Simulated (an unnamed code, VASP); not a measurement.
# Cross-check of CoO between VASP and the unnamed code, part 3 of 3

Aim: how closely do two programs agree when they are given the same cell, functional and k mesh? The cell is taken from a series of runs on this material, whose earlier steps may have relaxed, scaled, displaced or heated it; both programs get it as it stands.

VASP 6.6.1 and the unnamed code.

So far. Step 6 (VASP: single point, PBEsol, DFT+U, pair 2): The run ends at a pressure of -5.01 GPa, with forces up to 0.062 eV/Å.

### Step 7. Side by side

What differs besides the data sets and the points named for the pairs above, as far as they apply: the data sets hold 69 valence electrons in the unnamed code (on its default PAW (the set named soft_2) files) and 45 in VASP. Total energies have different zeros and are not compared.

The two programs side by side:

```
          quantity  unnamed  VASP  difference
 total moment (μB)    3.00   3.00        0.00
moment on Co1 (μB)    2.59   2.74       -0.15
moment on Co2 (μB)    2.59   2.74       -0.15
moment on Co3 (μB)   -2.57  -2.73       +0.16
 moment on O4 (μB)    0.15   0.15       -0.01
 moment on O6 (μB)    0.15   0.15       -0.01
 moment on O5 (μB)   -0.07  -0.10       +0.04
```

### Step 8. The unnamed code: single point, PBEsol, DFT+U, pair 3

With cell and atoms fixed, the geometry can't cause a difference; cores, projectors, grids and the points listed under the comparison can.

The cell is taken from a series of runs on this material, whose earlier steps may have relaxed, scaled, displaced or heated it; both programs get it as it stands.

Input file input.yaml:

```yaml
crystal:
  lattice:
    - [0.0, -2.1315, -2.1315]
    - [-4.263, 0.0, 0.0]
    - [2.1315, 4.263, -2.1315]
  atoms:
    - { symbol: Co, position: [0.666666667, 0.666666667, 0.333333333], spin: 3.0 }
    - { symbol: Co, position: [0.333333333, 0.333333333, 0.666666667], spin: 3.0 }
    - { symbol: Co, position: [0.0, 0.0, 0.0], spin: 3.0 }
    - { symbol: O, position: [0.666666667, 0.166666667, 0.333333333] }
    - { symbol: O, position: [0.333333333, 0.833333333, 0.666666667] }
    - { symbol: O, position: [0.0, 0.5, 0.0] }
magnetization:
  spin_polarized: true
kpoints:
  mp_grid: { grid: [8, 8, 8] }
hamiltonian:
  xc: pbesol
  hubbard:
    sites:
      - { species: Co, l: d, u_eff: 4.9 }
      - { site: 0, l: d, u_eff: 4.9, starting_ns: [{ spin: up, occupation_matrix: co1_major }, { spin: down, occupation_matrix: co1_minor }] }
      - { site: 1, l: d, u_eff: 4.9, starting_ns: [{ spin: up, occupation_matrix: co1_major }, { spin: down, occupation_matrix: co1_minor }] }
      - { site: 2, l: d, u_eff: 4.9, starting_ns: [{ spin: up, occupation_matrix: co1_major }, { spin: down, occupation_matrix: co1_minor }] }
    projectors: ortho-atomic
    occupation_matrices:
      co1_major:
        matrix:
          - [0.997, 0.0, 0.0, 0.0, 0.0]
          - [0.0, 0.999, 0.0, 0.0, 0.0]
          - [0.0, 0.0, 0.999, 0.0, 0.0]
          - [0.0, 0.0, 0.0, 0.997, 0.0]
          - [0.0, 0.0, 0.0, 0.0, 0.999]
      co1_minor:
        matrix:
          - [0.162, -0.068, -0.068, 0.0, -0.135]
          - [-0.068, 0.654, -0.305, -0.117, 0.305]
          - [-0.068, -0.305, 0.654, 0.117, 0.305]
          - [0.0, -0.117, 0.117, 0.162, 0.0]
          - [-0.135, 0.305, 0.305, 0.0, 0.654]
scf:
  occupations: { method: fermi_dirac, width: 0.05 }
output:
  eigenvalues: true
```

Run with:

```sh
> dft run input.yaml --threads 4 --pin off --max-ram 8192MiB --backend cpu --events-out ev --progress --plain --runs-dir out
```

Numbers of over 12 decimals in the logs are rounded to 6 here.

The log of the run:

```text
[...]
Crystal: 6 atoms, lattice volume = 58.104 Å³
Basis set: ecut = 420 eV, 1105 PW (Γ)
Bands: 47, of which v1, the nominal top of the filled ones, is band 35 counted from 1 (34 counted from 0)
Symmetry: 6 space group operations
k-points: 260 of 512
[...]
Starting moments: Σ|m| = 9 μB on 3 of 6 sites
[...]
k-point 1 ↑: bands = [... 31 lower, 10.1533, 10.2509, 10.6251, 10.7920, 11.0238, 11.1839, 11.4688, 12.6867, ... 8 higher]
  k-point 2 ↑: bands = [... 31 lower, 10.0306, 10.2342, 10.4001, 10.7112, 10.8759, 11.0773, 11.6441, 12.9637, ... 8 higher]
  k-point 259 ↓: bands = [... 31 lower, 15.9193, 16.1721, 16.3024, 16.3024, 17.0299, 17.0299, 17.7038, 17.7039, ... 8 higher]
Occupation matrices written to <dir>
[key lines of the parts left out:]
SCF converged after 12 iterations
Magnetization: 9.0000 μB (39.0000 up, 30.0000 down)
Free energy (F): -16953.422279 eV
Fermi energy:    13.942536 eV
```

It took 22 s on 4 threads of Arm Neoverse V2, shared host; peak memory 1.3 GiB.

### Step 9. VASP: single point, PBEsol, DFT+U, pair 3

The same cell, functional, mesh and smearing now go to VASP, with its own data sets.

Input file INCAR:

```
SYSTEM = CoO
PREC = Accurate
ENCUT = 520
EDIFF = 1E-06
NELM = 200
ISMEAR = -1
SIGMA = 0.05
LREAL = .FALSE.
ALGO = Normal
GGA = PS
NBANDS = 36
ISPIN = 2
MAGMOM = 2.62 2.62 2.62 0.2 0.2 0.2
LDAU = .TRUE.
LDAUTYPE = 2
LDAUL = 2 -1
LDAUU = 4.9 0
LDAUJ = 0 0
LDAUPRINT = 1
LASPH = .TRUE.
LMAXMIX = 4
LORBIT = 11
LWAVE = .FALSE.
LCHARG = .FALSE.
ISIF = 2
GGA_COMPAT = .FALSE.
KPAR = 2
```

Input file POSCAR:

```
CoO
1.0
    0.0000000000     -2.1315000000     -2.1315000000
   -4.2630000000      0.0000000000      0.0000000000
    2.1315000000      4.2630000000     -2.1315000000
Co O
3 3
Direct
    0.6666666667      0.6666666667      0.3333333333
    0.3333333333      0.3333333333      0.6666666667
    0.0000000000      0.0000000000      0.0000000000
    0.6666666667      0.1666666667      0.3333333333
    0.3333333333      0.8333333333      0.6666666667
    0.0000000000      0.5000000000      0.0000000000
```

Input file KPOINTS:

```
Automatic mesh
0
Gamma
8 8 8
0 0 0
```

PAW data sets: Co and O (PBE family, release 64).

Run with:

```sh
> mpirun -np 2 vasp_std
```

The log of the run:

```text
[... set-up lines as in an earlier step ...]
 entering main loop
       N       E                     dE             d eps       ncg     rms          rms(c)
DAV:   1     0.432701073772E+03    0.43270E+03   -0.20185E+04 13760   0.154E+03
DAV:   2     0.195856147840E+02   -0.41312E+03   -0.37274E+03 13972   0.369E+02
DAV:   3    -0.369440230170E+02   -0.56530E+02   -0.53897E+02 15224   0.151E+02
DAV:   4    -0.387494164519E+02   -0.18054E+01   -0.17903E+01 15432   0.284E+01
[...]
DAV:  17    -0.371254307099E+02    0.41272E-06   -0.11727E-05 19584   0.465E-02    0.779E-03
DAV:  18    -0.371254337887E+02   -0.30787E-05   -0.29759E-06 13068   0.210E-02    0.323E-03
DAV:  19    -0.371254338423E+02   -0.53629E-07   -0.55300E-07  7712   0.564E-03
   1 F= -.37125434E+02 E0= -.37125393E+02  d E =-.822513E-04  mag=     8.9998
```

From OUTCAR (step 9):

```text
  Total        1.1520309     -3.2229751     -3.2229751      0.0000000      0.0002632     -0.0000000
  in kB       31.7663585    -88.8710411    -88.8710411      0.0000000      0.0072564     -0.0000000
  external PRESSURE =     -48.6585746 kB  Pullay stress =       0.0000000 kB

 POSITION                                       TOTAL-FORCE (eV/Angst)
 -----------------------------------------------------------------------------------
     -2.13150     -0.00000     -2.13150        -0.000000      0.000000     -0.000000
      0.00000      2.13150     -2.13150        -0.000000      0.000000      0.000000
      0.00000      0.00000      0.00000        -0.000000      0.000000     -0.000000
     -0.00000     -0.00000     -2.13150        -0.000000      0.000000     -0.000000
     -2.13150      2.13150     -2.13150         0.000000      0.000000      0.000000
     -2.13150      0.00000      0.00000         0.000000     -0.000000     -0.000000
 -----------------------------------------------------------------------------------
    total drift:                                0.000000     -0.000000     -0.000000

  FREE ENERGIE OF THE ION-ELECTRON SYSTEM (eV)
  ---------------------------------------------------
  free  energy   TOTEN  =       -37.1254338423 eV

  energy  without entropy=      -37.1253515910  energy(sigma->0) =      -37.12539272

 magnetization (x)
# of ion       s       p       d       tot
------------------------------------------
    1        0.020   0.019   2.742   2.781
    2        0.020   0.019   2.742   2.781
    3        0.020   0.019   2.742   2.781
    4        0.020   0.161   0.000   0.181
    5        0.020   0.161   0.000   0.181
    6        0.020   0.161   0.000   0.181
--------------------------------------------------
tot          0.122   0.539   8.225   8.886

[... 3 further parts left out ...]
[key lines of the parts left out:]
E-fermi :   7.3207
```

The run ends at a pressure of -4.87 GPa.

### Step 10. Comparison

What differs besides the data sets and the points named for the pairs above, as far as they apply: the data sets hold 69 valence electrons in the unnamed code (on its default PAW (the set named soft_2) files) and 45 in VASP. Total energies have different zeros and are not compared.

The two programs side by side:

```
          quantity  unnamed  VASP  difference
 total moment (μB)    9.00  9.00        0.00
moment on Co1 (μB)    2.62  2.78       -0.16
moment on Co2 (μB)    2.62  2.78       -0.16
moment on Co3 (μB)    2.62  2.78       -0.16
 moment on O4 (μB)    0.20  0.18       +0.02
 moment on O5 (μB)    0.20  0.18       +0.02
 moment on O6 (μB)    0.20  0.18       +0.02
```

### Step 11. What came out

```yaml
difference_in_total_moment_single_point_pbesol_dft_u_pair_1: 0.023 μB
difference_in_total_moment_single_point_pbesol_dft_u_pair_2: 0.0017 μB
difference_in_total_moment_single_point_pbesol_dft_u_pair_3: 2.0e-4 μB
```

**Reading.** The difference in total moment is 0.023 μB (single point, PBEsol, DFT+U, pair 1). The data sets hold unlike numbers of valence electrons (69 in the unnamed code and 45 in VASP), so part of the differences may come from the potentials. Pairs 1 and 2 hold one cell, so they aren't independent. How closely two codes agree says nothing of how well the functional describes the real material.

[Lines on the potential files, build, host, timing and source positions are cut from VASP's logs without a mark.]

[Logs are printed without paths, hosts, clocks, repeated set-up lines and the standing remarks that a program may print on its own settings, such as how far it seeks lower states.]

[Hosts, paths, dates, database ids (printed as entryN), source tags and the programs' standing remarks are cut or masked in the printed files.]

[VASP runs that did not converge can be left out without a line of their own.]
